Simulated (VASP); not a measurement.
# RbLuSe2 (R-3m) in VASP: further runs

RbLuSe2 is run at these levels: r2SCAN; tasks: single point.

All numbers are computed with VASP 6.6.1; they aren't measurements. Logs are shortened: lines on timing, memory, paths and dates and some standing lists are left out, and cuts for length are marked.

## 1. The cell of the first run

Symmetry: R-3m, No. 166, trigonal system. Conventional cell: a = 4.030 Å, b = 4.030 Å, c = 23.173 Å, α = 90.00°, β = 90.00°, γ = 120.00°. Within 4.3 Å of Rb (site symmetry -3m) lie 6 Se at 3.29 Å and 6 Rb at 4.03 Å. Lu (site symmetry -3m) has 6 Se at 2.79 Å within 3.7 Å. Within 3.7 Å of Se (site symmetry 3m) lie 3 Lu at 2.79 Å and 3 Rb at 3.29 Å.

## 2. Single point, r2SCAN

POSCAR reads:

```
RbLuSe2
1.0
    2.0148348945      1.1632654687      7.7243757544
   -2.0148348945      1.1632654687      7.7243757544
    0.0000000000     -2.3265309374      7.7243757544
Rb Lu Se
1 1 2
Direct
    0.0000000000      0.0000000000      0.0000000000
    0.5000000000      0.5000000000      0.5000000000
    0.2328230218      0.2328230218      0.2328230218
    0.7671769782      0.7671769782      0.7671769782
```

INCAR.step1 reads:

```
SYSTEM = RbLuSe2
ALGO     = Normal         ! electronic algorithm
EDIFF    = 1E-4           ! SCF threshold, eV
ENCUT    = 520            ! plane-wave cutoff, eV
GGA      = PE             ! functional
ISMEAR   = 0              ! smearing method
LASPH    = .True.         ! aspherical terms in the spheres
LCHARG   = .False.        ! write CHGCAR
LREAL    = .False.        ! projectors in reciprocal space
LWAVE    = .True.         ! write WAVECAR
NBANDS   = 31             ! bands
NELM     = 100            ! most SCF steps
PREC     = Accurate       ! precision mode
SIGMA    = 0.01           ! smearing width, eV
```

INCAR.step2 reads:

```
SYSTEM = RbLuSe2
ALGO     = Normal         ! electronic algorithm
EDIFF    = 1E-6           ! SCF threshold, eV
ENCUT    = 520            ! plane-wave cutoff, eV
ISIF     = 2              ! what is computed and relaxed
ISMEAR   = 0              ! smearing method
ISTART   = 1            
LASPH    = .True.         ! aspherical terms in the spheres
LCHARG   = .True.         ! write CHGCAR
LELF     = .True.         ! ELF
LMIXTAU  = .True.       
LREAL    = .False.        ! projectors in reciprocal space
LVHAR    = .True.       
LWAVE    = .False.        ! write WAVECAR
METAGGA  = R2SCAN         ! meta-GGA
NBANDS   = 31             ! bands
NELM     = 100            ! most SCF steps
PREC     = Accurate       ! precision mode
SIGMA    = 0.01           ! smearing width, eV
```

KPOINTS reads:

```
k-points
0
Gamma
  6 6 6
  0 0 0
```

Potentials or basis: VASP PAW PBE potentials, release 64 (Rb_sv, Lu, Se).

The run is started by

```sh
> cat potpaw_PBE.64/Rb_sv/POTCAR potpaw_PBE.64/Lu/POTCAR potpaw_PBE.64/Se/POTCAR > POTCAR
> cp INCAR.step1 INCAR
> mpirun -np 1 vasp_std > vasp.out
> cp INCAR.step2 INCAR
> mpirun -np 1 vasp_std > vasp.out
```

OUTCAR:

```text
SYSTEM = RbLuSe2
   EDIFF = 1E-6
   ENCUT = 520
   ISIF = 2
   ISMEAR = 0
   ISTART = 1
   LASPH = .True.
   LREAL = .False.
   METAGGA = R2SCAN
   NELM = 100
   PREC = Accurate

 ion  position               nearest neighbor table
   1  0.000  0.000  0.000-   4 3.29   3 3.29   4 3.29   4 3.29   3 3.29   3 3.29   2 4.51   2 4.51
                             2 4.51   2 4.51   2 4.51   2 4.51
   2  0.500  0.500  0.500-   3 2.79   4 2.79   3 2.79   3 2.79   4 2.79   4 2.79   1 4.51   1 4.51
                             1 4.51   1 4.51   1 4.51   1 4.51
   3  0.233  0.233  0.233-   2 2.79   2 2.79   2 2.79   1 3.29   1 3.29   1 3.29
   4  0.767  0.767  0.767-   2 2.79   2 2.79   2 2.79   1 3.29   1 3.29   1 3.29

  LATTYP: Found a trigonal (rhomboedric) cell.
 ALAT       =     8.0671387120
 COS(alpha) =     0.8752415777

  Lattice vectors:

 A1 = (   2.0148348945,   1.1632654687,   7.7243757544)
 A2 = (  -2.0148348945,   1.1632654687,   7.7243757544)
 A3 = (   0.0000000000,  -2.3265309374,   7.7243757544)

Analysis of symmetry for initial positions (statically):
=====================================================================
 Subroutine PRICEL returns:
 Original cell was already a primitive cell.

 Routine SETGRP: Setting up the symmetry group for a
 trigonal (rhombohedral) supercell.

 Subroutine GETGRP returns: Found 12 space group operations
 (whereof 12 operations were pure point group operations)
 out of a pool of 12 trial point group operations.

The static configuration has the point symmetry D_3d.

Analysis of symmetry for dynamics (positions and initial velocities):
=====================================================================
 Subroutine PRICEL returns:
 Original cell was already a primitive cell.

 Routine SETGRP: Setting up the symmetry group for a
 trigonal (rhombohedral) supercell.

 Subroutine GETGRP returns: Found 12 space group operations
 (whereof 12 operations were pure point group operations)
 out of a pool of 12 trial point group operations.

The dynamic configuration has the point symmetry D_3d.

 Subroutine INISYM returns: Found 12 space group operations
 (whereof 12 operations are pure point group operations),
 and found     1 'primitive' translations

----------------------------------------------------------------------------------------

                                     Primitive cell

  volume of cell :     108.6258

  direct lattice vectors                    reciprocal lattice vectors
     2.014834894  1.163265469  7.724375754     0.248159292  0.143274834  0.043153433
[... 86 lines left out ...]
   LSORBIT =      F    spin-orbit coupling
   LASPH  =      T    aspherical Exc in radial PAW
   ENCUT  =  520.0 eV  38.22 Ry    6.18 a.u.  15.00 15.00 15.00*2*pi/ulx,y,z
   NELM   =    100;   NELMIN=  2; NELMDL=  0     # of ELM steps
   EDIFF  = 0.1E-05   stopping-criterion for ELM
   LREAL  =      F    real-space projection
   EDIFFG = 0.1E-04   stopping-criterion for IOM
   NSW    =      0    number of steps for IOM
   IBRION =     -1    ionic relax: 0-MD 1-quasi-New 2-CG
   NFREE  =      0    steps in history (QN), initial steepest desc. (CG)
   ISIF   =      2    stress and relaxation
   ISYM   =      2    0-nonsym 1-usesym 2-fastsym
   POTIM  = 0.5000    time-step for ionic-motion
   TEBEG  =    0.0;   TEEND  =   0.0 temperature during run
   PSTRESS=    0.0 pullay stress
   NELECT =      46.0000    total number of electrons
   NUPDOWN=      -1.0000    fix difference up-down
   EMIN   =  10.00;   EMAX   =-10.00  energy-range for DOS
   EFERMI =   0.00;   METHOD = LEGACY
   ISMEAR =     0;   SIGMA  =   0.01  broadening in eV -4-tet -1-fermi 0-gaus
   EFERMI_NEDOS =   21; number of points for ismear=-14 and -15
   IALGO  =     38    algorithm
   IMIX   =      4    mixing-type and parameters
     AMIX     =   0.40;   BMIX     =  1.00
     AMIX_MAG =   1.60;   BMIX_MAG =  1.00
  volume/ion in A,a.u.               =      27.16       183.26
  Fermi-wavevector in a.u.,A,eV,Ry     =   1.229371  2.323175 20.563222  1.511354
  Thomas-Fermi vector in A             =   2.364261
   LORBIT       =      0    0 simple, 1 ext, 2 COOP (PROOUT), +10 PAW based schemes
   METAGGA = R2SCAN    functional components
   LHFCALC =     F    Hartree Fock is set to
   AEXX    =    0.0000 exact exchange contribution
   IVDW    =     0    specifies the selected vdW correction
   LEPSILON=     F    determine dielectric tensor
   LRPA    =     F    only Hartree local field effects (RPA)
 non-spin polarized calculation
 Gauss-broadening in eV      SIGMA  =   0.01
  energy-cutoff  :      520.00
  volume of cell :      108.63
 maximum number of plane-waves:      2952
   NGX = 29   NGY = 29   NGZ = 29

 number of electron      46.0000004 magnetization

 Free energy of the ion-electron system (eV)
  ---------------------------------------------------
  ext. energy  EPLUGINS =         0.00000000
  ---------------------------------------------------
  free energy    TOTEN  =       -88.33556764 eV

  energy without entropy =      -88.33556764  energy(sigma->0) =      -88.33556764

 E-fermi :   1.9188     XC(G=0):  -9.9083

 val. band max:        1.8066167582   @ k =   0.0000   0.0000   0.0000
 cond. band min:       3.9196469379   @ k =   0.5000   0.5000   0.0000
 fundamental gap:      2.1130301797
 Fermi energy:         1.9188381681

 k-point     1 :       0.0000    0.0000    0.0000
  band No.  band energies     occupation
      1     -55.2379      2.00000
      2     -25.3587      2.00000
      3     -25.2998      2.00000
      4     -25.2180      2.00000
      5     -25.2180      2.00000
      6     -10.9905      2.00000
[... 805 lines left out ...]
     30       8.8234      0.00000
     31       8.9830      0.00000

 [... further k-points ...]
[... 5 lines left out ...]
  --------------------------------------------------------------------------------------
  -------------------------------------------------------------------------------------
  Total        2.8804166      2.8804166      2.8532820      0.0000000      0.0000000      0.0000000
  in kB       42.4847375     42.4847375     42.0845160      0.0000000      0.0000000      0.0000000
  external PRESSURE =      42.3513303 kB  Pullay stress =       0.0000000 kB

 VOLUME and BASIS-vectors are now :
 -----------------------------------------------------------------------------
  energy-cutoff  :      520.00
  volume of cell :      108.63
      direct lattice vectors                 reciprocal lattice vectors
     2.014834894  1.163265469  7.724375754     0.248159292  0.143274834  0.043153433
    -2.014834894  1.163265469  7.724375754    -0.248159292  0.143274834  0.043153433
     0.000000000 -2.326530937  7.724375754     0.000000000 -0.286549668  0.043153433

 POSITION                                       TOTAL-FORCE (eV/Angst)
 -----------------------------------------------------------------------------------
      0.00000      0.00000      0.00000         0.000000      0.000000     -0.000000
      0.00000      0.00000     11.58656        -0.000000      0.000000     -0.000000
      0.00000      0.00000      5.39524        -0.000000      0.000000      0.030663
      0.00000      0.00000     17.77789        -0.000000     -0.000000     -0.030663
 -----------------------------------------------------------------------------------
    total drift:                                0.000000      0.000000      0.000000

  FREE ENERGIE OF THE ION-ELECTRON SYSTEM (eV)
  ---------------------------------------------------
  free  energy   TOTEN  =       -88.3355676374 eV

  energy  without entropy=      -88.3355676374  energy(sigma->0) =      -88.33556764
```

OUTCAR.step1:

```text
SYSTEM = RbLuSe2
   EDIFF = 1E-4
   ENCUT = 520
   GGA = PE
   ISMEAR = 0
   LASPH = .True.
   LREAL = .False.
   NELM = 100
[... 1045 lines left out ...]
      0.00000      0.00000     11.58656        -0.000000     -0.000000      0.000000
      0.00000      0.00000      5.39524         0.000000      0.000000      0.118138
      0.00000      0.00000     17.77789         0.000000     -0.000000     -0.118138
 -----------------------------------------------------------------------------------
    total drift:                                0.000000      0.000000      0.000000

  FREE ENERGIE OF THE ION-ELECTRON SYSTEM (eV)
  ---------------------------------------------------
  free  energy   TOTEN  =       -19.0102747746 eV

  energy  without entropy=      -19.0102747746  energy(sigma->0) =      -19.01027477
```

OSZICAR.step1:

```text
N       E                     dE             d eps       ncg     rms          rms(c)
DAV:   1     0.322509911542E+03    0.32251E+03   -0.19391E+04  2896   0.383E+03
DAV:   2     0.218482012933E+02   -0.30066E+03   -0.28313E+03  2494   0.635E+02
DAV:   3    -0.168046456446E+02   -0.38653E+02   -0.37848E+02  2626   0.118E+02
DAV:   4    -0.197066312711E+02   -0.29020E+01   -0.28821E+01  3378   0.300E+01
DAV:   5    -0.198042634668E+02   -0.97632E-01   -0.97540E-01  2650   0.409E+00    0.794E+00
DAV:   6    -0.190670026429E+02    0.73726E+00   -0.13328E+00  3361   0.373E+01    0.476E+00
DAV:   7    -0.190042231275E+02    0.62780E-01   -0.11268E+00  2648   0.498E+00    0.194E+00
DAV:   8    -0.190075515233E+02   -0.33284E-02   -0.10627E-01  2797   0.380E+00    0.580E-01
DAV:   9    -0.190092927158E+02   -0.17412E-02   -0.10502E-02  2702   0.141E+00    0.156E-01
DAV:  10    -0.190099600233E+02   -0.66731E-03   -0.21096E-03  2598   0.223E-01    0.100E-01
DAV:  11    -0.190102296103E+02   -0.26959E-03   -0.29266E-04  1939   0.111E-01    0.282E-02
DAV:  12    -0.190102747746E+02   -0.45164E-04   -0.76869E-05  1752   0.568E-02
   1 F= -.19010275E+02 E0= -.19010275E+02  d E =-.367360E-72
```

Run time: 9 min. Hardware: 1 thread of Intel Xeon 6975P-C (Granite Rapids), shared host; peak memory 0.64 GiB.

Results:

```yaml
Free_energy: -88.3356 eV
Pressure: 4.2 GPa
Largest_force: 0.031 eV/Å
Band_gap_on_the_k_mesh: 2.11 eV (least direct gap 3.08 eV)
```

Forces in eV/Å, atoms in the order of the input:
```
Rb   0.000  0.000  0.000
Lu   0.000  0.000  0.000
Se   0.000  0.000  0.031
Se   0.000  0.000 -0.031
```

Levels at points of the mesh, in eV from the valence-band top:
| k point | band 21 | band 22 | band 23 | band 24 | band 25 | band 26 |
| --- | --- | --- | --- | --- | --- | --- |
| (0.00, 0.00, 0.00) | -0.40 | 0.00 | 0.00 | 3.24 | 3.66 | 3.66 |
| (0.50, 0.00, 0.00) | -1.62 | -1.58 | -1.11 | 2.62 | 4.29 | 5.31 |
| (0.50, 0.50, 0.00) | -1.74 | -1.08 | -0.96 | 2.11 | 4.79 | 5.54 |
| (0.50, 0.50, 0.50) | -1.35 | -0.14 | -0.14 | 3.73 | 3.73 | 3.74 |

Caveat: the cell stands under pressure; the PAW data sets were made with another functional, which shifts forces and pressure a little; spin-orbit coupling is left out, which moves the levels of the heavy elements. A k mesh can miss the band edges.

## 3. Single point, r2SCAN

POSCAR: that of step 2 with these lines changed.

```diff
@@ -2,4 +2,4 @@
 1.0
-    2.0148348945      1.1632654687      7.7243757544
-   -2.0148348945      1.1632654687      7.7243757544
+    2.0148348944      1.1632654687      7.7243757544
+   -2.0148348944      1.1632654687      7.7243757544
     0.0000000000     -2.3265309374      7.7243757544
```

INCAR.step1 reads:

```
PREC = Accurate ; ENCUT = 520
ISMEAR = 0 ; SIGMA = 0.01
LREAL = F ; LASPH = T
NELM = 100 ; NBANDS = 31
GGA = PE ; ALGO = Normal
EDIFF = 1E-4 ; LWAVE = T
LCHARG = F
```

INCAR.step2 reads:

```
PREC = Accurate ; ENCUT = 520
EDIFF = 1E-7 ; ISMEAR = 0
SIGMA = 0.01 ; LREAL = F
LASPH = T ; NELM = 100
ALGO = Normal ; ISIF = 2
LWAVE = F ; LCHARG = F
METAGGA = R2SCAN ; LMIXTAU = T
NBANDS = 31 ; ISTART = 1
```

KPOINTS reads:

```
Automatic mesh
0
Gamma
  6 6 6
```

Potentials or basis: VASP PAW PBE potentials, release 64 (Rb_sv, Lu, Se).

The run is started by

```sh
> cat potpaw_PBE.64/Rb_sv/POTCAR potpaw_PBE.64/Lu/POTCAR potpaw_PBE.64/Se/POTCAR > POTCAR
> cp INCAR.step1 INCAR
> mpirun -np 1 vasp_std > vasp.out
> cp INCAR.step2 INCAR
> mpirun -np 1 vasp_std > vasp.out
```

It took 13 min on 1 thread of Intel Xeon 6975P-C (Granite Rapids), shared host; peak memory 0.63 GiB.

Results (log left out):

```yaml
Free_energy: -88.3356 eV
Pressure: 4.2 GPa
Largest_force: 0.031 eV/Å
Band_gap_on_the_k_mesh: 2.11 eV (least direct gap 3.08 eV)
```

Forces in eV/Å, atoms in the order of the input:
```
Rb   0.000  0.000  0.000
Lu   0.000  0.000  0.000
Se   0.000  0.000  0.031
Se   0.000  0.000 -0.031
```

Levels at points of the mesh, in eV from the valence-band top:
```tsv
k point	band 21	band 22	band 23	band 24	band 25	band 26
(0.00, 0.00, 0.00)	-0.40	0.00	0.00	3.24	3.66	3.66
(0.50, 0.00, 0.00)	-1.62	-1.58	-1.11	2.62	4.29	5.31
(0.50, 0.50, 0.00)	-1.74	-1.08	-0.96	2.11	4.79	5.54
(0.50, 0.50, 0.50)	-1.35	-0.14	-0.14	3.73	3.73	3.74
```

Caveat: the cell stands under pressure; the PAW data sets were made with another functional, which shifts forces and pressure a little; spin-orbit coupling is left out, which moves the levels of the heavy elements.

[end of part 1 of 3]
